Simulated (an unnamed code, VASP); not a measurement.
# KRuN: VASP beside the unnamed code

The input INCAR:

```
SYSTEM = KRuN
PREC = Accurate
ENCUT = 520
EDIFF = 1E-7
ISMEAR = -1
SIGMA = 0.05
LREAL = .False.
LASPH = .True.
NELM = 80
ALGO = Normal
ISIF = 2
LWAVE = .False.
LCHARG = .False.
GGA = PE
NBANDS = 21
```

Contents of KPOINTS:

```
Automatic mesh
0
Gamma
  9 9 5
  0 0 0
```

POSCAR

```
KRuN
1.0
    2.8411024619     -1.6455321026      0.0000000000
    2.8411024619      1.6455321026      0.0000000000
   -1.8915224924      0.0000000000      5.6028914484
Ru K N
1 1 1
Direct
    0.4229420000      0.4229420000      0.5454880000
    0.9277120000      0.9277120000      0.0591830000
    0.7313450000      0.7313450000      0.4683280000
```

The input input.yaml:

```yaml
crystal:
  lattice:
    - [2.8411024619, -1.6455321026, 0.0]
    - [2.8411024619, 1.6455321026, 0.0]
    - [-1.8915224924, 0.0, 5.6028914484]
  atoms:
    - { symbol: Ru, position: [0.422942, 0.422942, 0.545488] }
    - { symbol: K, position: [0.927712, 0.927712, 0.059183] }
    - { symbol: "N", position: [0.731345, 0.731345, 0.468328] }
hamiltonian:
  xc: pbe
  pseudopotentials: { kind: paw }
kpoints:
  mp_grid: { grid: [9, 9, 5] }
scf:
  occupations: { method: fermi_dirac, width: 0.05 }
output:
  forces: true
  stress: true
  eigenvalues: true
```

The cell comes from a database or a generator and needn't be the stable form of this composition.

Alike in both runs: task single point; functional PBE; k mesh 9 × 9 × 5; occupations fermi-dirac, width 0.05 eV; no spin polarisation.

```csv
,VASP,unnamed code
version,VASP 6.6.1,unnamed code
potentials or method,"VASP PAW PBE potentials, release 64 (Ru_pv, K_sv, N)",unnamed-code PAW
plane-wave cutoff (eV),520,420
valence electrons in the cell,28,30
```

The unnamed code gave:

* gap on the k mesh at the Fermi level (eV): 0.59
* least direct gap on the mesh (eV): 1.23
* pressure (GPa): -1.1
* largest component of the traceless stress (GPa): 0.88
* rms of the force components (eV/Å): 0.078

Problem. What did VASP give for the same quantities?

Solution. gap on the k mesh at the Fermi level (eV): 0.59; least direct gap on the mesh (eV): 1.24; pressure (GPa): -0.9; largest component of the traceless stress (GPa): 0.81; rms of the force components (eV/Å): 0.075.

Atom by atom the forces differ by 0.005 eV/Å (rms over components). The two sets of potentials don't hold the same shells in valence.

Caveats: an odd mesh through Γ misses points on the zone boundary, where band edges often lie (VASP); odd divisions of the mesh miss points on the zone boundary, where band edges often lie, so the gap on the mesh can be too wide (unnamed code). Expect the measured gap to be larger: semilocal functionals such as PBE lack the derivative discontinuity.

Cost of the runs:

|  | VASP | unnamed code |
| --- | --- | --- |
| wall time | not given | 5.3 s |
| run on | 1 core | 2 threads |
| processor | AMD EPYC 7R43 (Zen 3) | Arm Neoverse V1 |
| launch command | `mpirun -np 1 vasp_std > vasp.out` | `dft run input.yaml --threads 2 --pin off --max-ram 5120MiB --backend cpu --events-out ev --progress --plain --runs-dir out` |

Each run was timed once on a host shared with other jobs, which can slow it. A time includes anything else that the run computed. The unnamed code was a development build.
